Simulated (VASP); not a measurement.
# Rb4Be8B4O12F7 (a cell with a defect) in VASP: further runs, part 4 of 4

VASP 6.6.1.

## Step 7: Single point, PBE

INCAR

```
PREC = Accurate ; ENCUT = 520
EDIFF = 1E-6 ; ISMEAR = -1
SIGMA = 0.05 ; LREAL = Auto
LASPH = True ; NELM = 80
ALGO = Fast ; ISIF = 2
LWAVE = False ; LCHARG = True
GGA = PE ; LELF = True
LVHAR = True ; NBANDS = 116
```

KPOINTS

```
regular mesh
0
Gamma
  1 1 1
```

POSCAR

```
Rb4Be8B4O12F7
1.0
   -4.5618050000     -2.6337600000      6.9578660000
    4.5618050000     -2.6337600000      6.9578660000
    0.0000000000      5.2675190000      6.9578660000
Rb Be B O F
4 8 4 12 7
Direct
   -0.0677406545      0.0498663015      0.0035165025
    0.5112817675      0.5927407514     -0.0415128356
    0.5325947727      0.0548672065      0.5200615057
   -0.0200375079      0.5043382601      0.4653294936
    0.2374029452      0.1987778834      0.1936387167
    0.8753952204      0.8332627750      0.7477704555
    0.7074303663      0.6594230534      0.1832482925
    0.3378520675      0.3259708056      0.8131817142
    0.6936970979      0.2165614027      0.7154985921
    0.3301842802      0.7714131359      0.3602157317
    0.2097007219      0.7162107546      0.6999174774
    0.8450582732      0.2671510632      0.3337799943
    0.5198722557      0.5021818897      0.5223417943
    0.0515351442      0.0437531369      0.5098541577
    0.0353757868      0.5198331452     -0.0017490062
    0.5246965533     -0.0321663551      0.0178274316
    0.5588692541      0.6539851128      0.3807233191
    0.6503489620      0.3275381448      0.5252605537
    0.3700778621      0.5226490483      0.6674353577
    0.0479818338      0.1934286471      0.3474913462
    0.1617828049      0.8623607560      0.5194187899
    0.8921533573      0.0195820834      0.6701432561
    0.0203970068      0.6662159316      0.8508699622
    0.1977637450      0.3776267598     -0.0100160064
    0.8919913748      0.4935745200      0.1676402175
    0.5240784291      0.1262315242      0.8502219627
    0.6650168402      0.8003141622      0.0226539631
    0.3640511160     -0.0320640182      0.1662403759
    0.3618055991      0.2862214827      0.2099371273
    0.8242078492      0.7751483212      0.6326356501
    0.2412985282      0.2984688807      0.7296447931
    0.7539231867      0.2992128253      0.7709146380
    0.3231182544      0.6250162970      0.3141059114
    0.2777410107      0.7804806061      0.7807474004
    0.7899284752      0.1764870852      0.2727862294
```

Potentials or basis: VASP PAW PBE potentials, release 64 (Rb_sv, Be, B, O, F).

Started as:

```bash
cat potpaw_PBE.64/Rb_sv/POTCAR potpaw_PBE.64/Be/POTCAR potpaw_PBE.64/B/POTCAR potpaw_PBE.64/O/POTCAR potpaw_PBE.64/F/POTCAR > POTCAR
mpirun -np 1 vasp_gam > vasp.out
```

OUTCAR:

```text
PREC = Accurate
   ENCUT = 520
   EDIFF = 1E-6
   ISMEAR = -1
   LREAL = Auto
   LASPH = True
   NELM = 80
   ISIF = 2
   GGA = PE

 ion  position               nearest neighbor table
   1  0.932  0.050  0.004-  35 2.60  32 2.66  22 3.22  34 3.29   9 3.38  31 3.53  27 3.76  12 3.76
                            23 3.79   6 3.81  16 3.87  14 3.97  11 4.02   7 4.04   3 4.27   2 4.46
   2  0.511  0.593  0.958-  34 2.60  33 2.86  29 2.99  27 3.03  32 3.08  30 3.30   7 3.48  16 3.60
                            19 3.64  11 3.71  24 3.82  10 3.86   6 3.89   9 4.04   3 4.12   1 4.46
   3  0.533  0.055  0.520-  35 2.55  30 2.80  31 2.96  18 3.01  29 3.10  26 3.18  34 3.34  12 3.37
                             8 3.60   9 3.61   6 3.65  22 3.76  13 3.86   2 4.12   1 4.27   4 4.68
   4  0.980  0.504  0.465-  30 2.83  32 2.88  20 3.05  25 3.07  33 3.14  31 3.32  29 3.32  12 3.55
                            18 3.59   7 3.59  17 3.60   9 3.62  14 3.64   5 3.64  13 3.82  15 3.83
   5  0.237  0.199  0.194-  20 1.59  29 1.66  24 1.81  28 1.87   4 3.64
   6  0.875  0.833  0.748-  22 1.50  30 1.59  23 1.64   3 3.65   1 3.81   2 3.89
   7  0.707  0.659  0.183-  27 1.45  25 1.60  17 1.61   2 3.48   4 3.59   1 4.04
   8  0.338  0.326  0.813-  31 1.48  24 1.58  19 1.67  26 1.78   3 3.60
   9  0.694  0.217  0.715-  32 1.39  18 1.62  26 1.68  22 1.85   1 3.38   3 3.61   4 3.62   2 4.04

  10  0.330  0.771  0.360-  33 1.54  21 1.68  28 1.81  17 1.84   2 3.86
  11  0.210  0.716  0.700-  34 1.49  21 1.60  23 1.68  19 1.68   2 3.71   1 4.02
  12  0.845  0.267  0.334-  35 1.45  20 1.63  18 1.84  25 1.94   3 3.37   4 3.55   1 3.76
  13  0.520  0.502  0.522-  19 1.36  17 1.39  18 1.43   4 3.82   3 3.86
  14  0.052  0.044  0.510-  21 1.42  20 1.43  22 1.47   4 3.64   1 3.97
  15  0.035  0.520  0.998-  23 1.35  24 1.40  25 1.44   4 3.83
  16  0.525  0.968  0.018-  28 1.41  27 1.42  26 1.49   2 3.60   1 3.87
  17  0.559  0.654  0.381-  13 1.39   7 1.61  10 1.84   4 3.60
  18  0.650  0.328  0.525-  13 1.43   9 1.62  12 1.84   3 3.01   4 3.59
  19  0.370  0.523  0.667-  13 1.36   8 1.67  11 1.68   2 3.64
  20  0.048  0.193  0.347-  14 1.43   5 1.59  12 1.63   4 3.05
  21  0.162  0.862  0.519-  14 1.42  11 1.60  10 1.68
  22  0.892  0.020  0.670-  14 1.47   6 1.50   9 1.85   1 3.22   3 3.76
  23  0.020  0.666  0.851-  15 1.35   6 1.64  11 1.68   1 3.79
  24  0.198  0.378  0.990-  15 1.40   8 1.58   5 1.81   2 3.82
  25  0.892  0.494  0.168-  15 1.44   7 1.60  12 1.94   4 3.07
  26  0.524  0.126  0.850-  16 1.49   9 1.68   8 1.78   3 3.18
  27  0.665  0.800  0.023-  16 1.42   7 1.45   2 3.03   1 3.76
  28  0.364  0.968  0.166-  16 1.41  10 1.81   5 1.87
[... 224 lines left out ...]

 number of electron     184.9999995 magnetization

 Free energy of the ion-electron system (eV)
  ---------------------------------------------------
  ext. energy  EPLUGINS =         0.00000000
  ---------------------------------------------------
  free energy    TOTEN  =      -222.68883712 eV

  energy without entropy =     -222.61952239  energy(sigma->0) =     -222.65417976

 E-fermi :   3.2932     XC(G=0):  -8.3092

 val. band max:       -1.1800094193   @ k =   0.0000   0.0000   0.0000
 cond. band min:       3.2931569058   @ k =   0.0000   0.0000   0.0000
 fundamental gap:      4.4731663251
 Fermi energy:         3.2931569050

 k-point     1 :       0.0000    0.0000    0.0000
  band No.  band energies     occupation
      1     -25.3498      2.00000
      2     -25.0698      2.00000
      3     -24.9937      2.00000
      4     -24.7370      2.00000
      5     -23.1429      2.00000
      6     -23.1045      2.00000
[... 96 lines left out ...]
    103       6.9517      0.00000
    104       7.0869      0.00000
 [bands above 104 left out]

------------------------ aborting loop because EDIFF is reached ----------------------------------------

  FORCE on cell =-STRESS in cart. coord.  units (eV):
  Direction    XX          YY          ZZ          XY          YZ          ZX
  --------------------------------------------------------------------------------------
  -------------------------------------------------------------------------------------
  Total      -10.9130853    -11.2371493      7.0082066      0.1152419      4.0802799     -3.0772090
  in kB      -34.8592438    -35.8943889     22.3860418      0.3681127     13.0334794     -9.8294091
  external PRESSURE =     -16.1225303 kB  Pullay stress =       0.0000000 kB

 VOLUME and BASIS-vectors are now :
 -----------------------------------------------------------------------------
  energy-cutoff  :      520.00
  volume of cell :      501.58
      direct lattice vectors                 reciprocal lattice vectors
    -4.561805000 -2.633760000  6.957866000    -0.109605737 -0.063280894  0.047907406
     4.561805000 -2.633760000  6.957866000     0.109605737 -0.063280894  0.047907406
     0.000000000  5.267519000  6.957866000     0.000000000  0.126561788  0.047907415

 POSITION                                       TOTAL-FORCE (eV/Angst)
 -----------------------------------------------------------------------------------
     -4.02531     -2.56816      6.85797        -0.597136     -0.349168      0.036832
      0.37160      2.14112     14.35067        -0.299085      0.368715     -0.161010
     -2.17930      1.19220      7.70600         0.538265      0.552378     -0.482725
     -2.16970     -1.45816     13.56527        -0.318883     -0.149385      0.583936
     -0.17620     -0.12880      4.38220        -0.377725     -2.014467      0.755353
     -0.19220     -0.56130     17.09150        -1.276263      1.372440     -1.680032
[... 27 lines left out ...]
      2.29340      1.32550     12.79530         0.474547     -0.119157      1.043207
     -2.79840     -1.10840      8.62220        -0.165598     -0.522261     -0.287238
 -----------------------------------------------------------------------------------
    total drift:                                0.013611      0.004647     -0.002149

  FREE ENERGIE OF THE ION-ELECTRON SYSTEM (eV)
  ---------------------------------------------------
  free  energy   TOTEN  =      -222.6888371209 eV

  energy  without entropy=     -222.6195223941  energy(sigma->0) =     -222.65417976
```

Wall time 4.4 min (1 thread of Intel Xeon Platinum 8488C (Sapphire Rapids), shared host); peak memory 0.75 GiB.

Results:

```
Free energy            : -222.6888 eV
Pressure               : -1.6 GPa
Largest force          : 3.892 eV/Å
Band gap on the k mesh : none (metal or under the smearing width)
```

Forces in eV/Å, atoms in the order of the input:
```
Rb  -0.597 -0.349  0.037
Rb  -0.299  0.369 -0.161
Rb   0.538  0.552 -0.483
Rb  -0.319 -0.149  0.584
Be  -0.378 -2.014  0.755
Be  -1.276  1.372 -1.680
Be  -1.271  1.833  0.628
Be   0.222  0.274 -0.408
Be  -1.485  0.532 -3.558
Be   0.319 -1.684  0.076
Be  -0.741  0.756 -0.114
Be   1.528 -0.634  1.551
B   -1.314 -0.737  0.448
B   -0.546  2.095 -1.636
B   -1.519  1.680 -0.369
B    1.340 -0.089 -1.146
O    0.566 -0.277 -0.543
O    0.158 -1.357  0.276
O   -0.417 -0.325  0.259
O   -1.110  2.609  0.108
O   -1.121 -2.045  0.171
O    2.041 -2.320  1.379
O    0.892 -1.088 -0.018
O    0.010  2.002  0.339
O    1.235 -0.544 -0.619
O   -0.844  1.738  1.201
O    2.270 -2.722 -0.096
O    0.593 -0.694  1.017
F   -0.252  1.009 -1.228
F    0.227  0.664  0.886
F   -0.320  0.171 -1.599
F    0.797 -0.025  3.039
F    0.766  0.038  0.146
F    0.475 -0.119  1.043
F   -0.166 -0.522 -0.287
```

Levels at points of the mesh, in eV from the Fermi level:
```
           k point  band 90  band 91  band 92  band 93  band 94  band 95
(0.00, 0.00, 0.00)    -4.84    -4.67    -4.47     0.00     0.96     1.91
```

Caveat: an odd number of electrons without spin polarisation forces a metal; a magnetic or distorted state may lie lower.
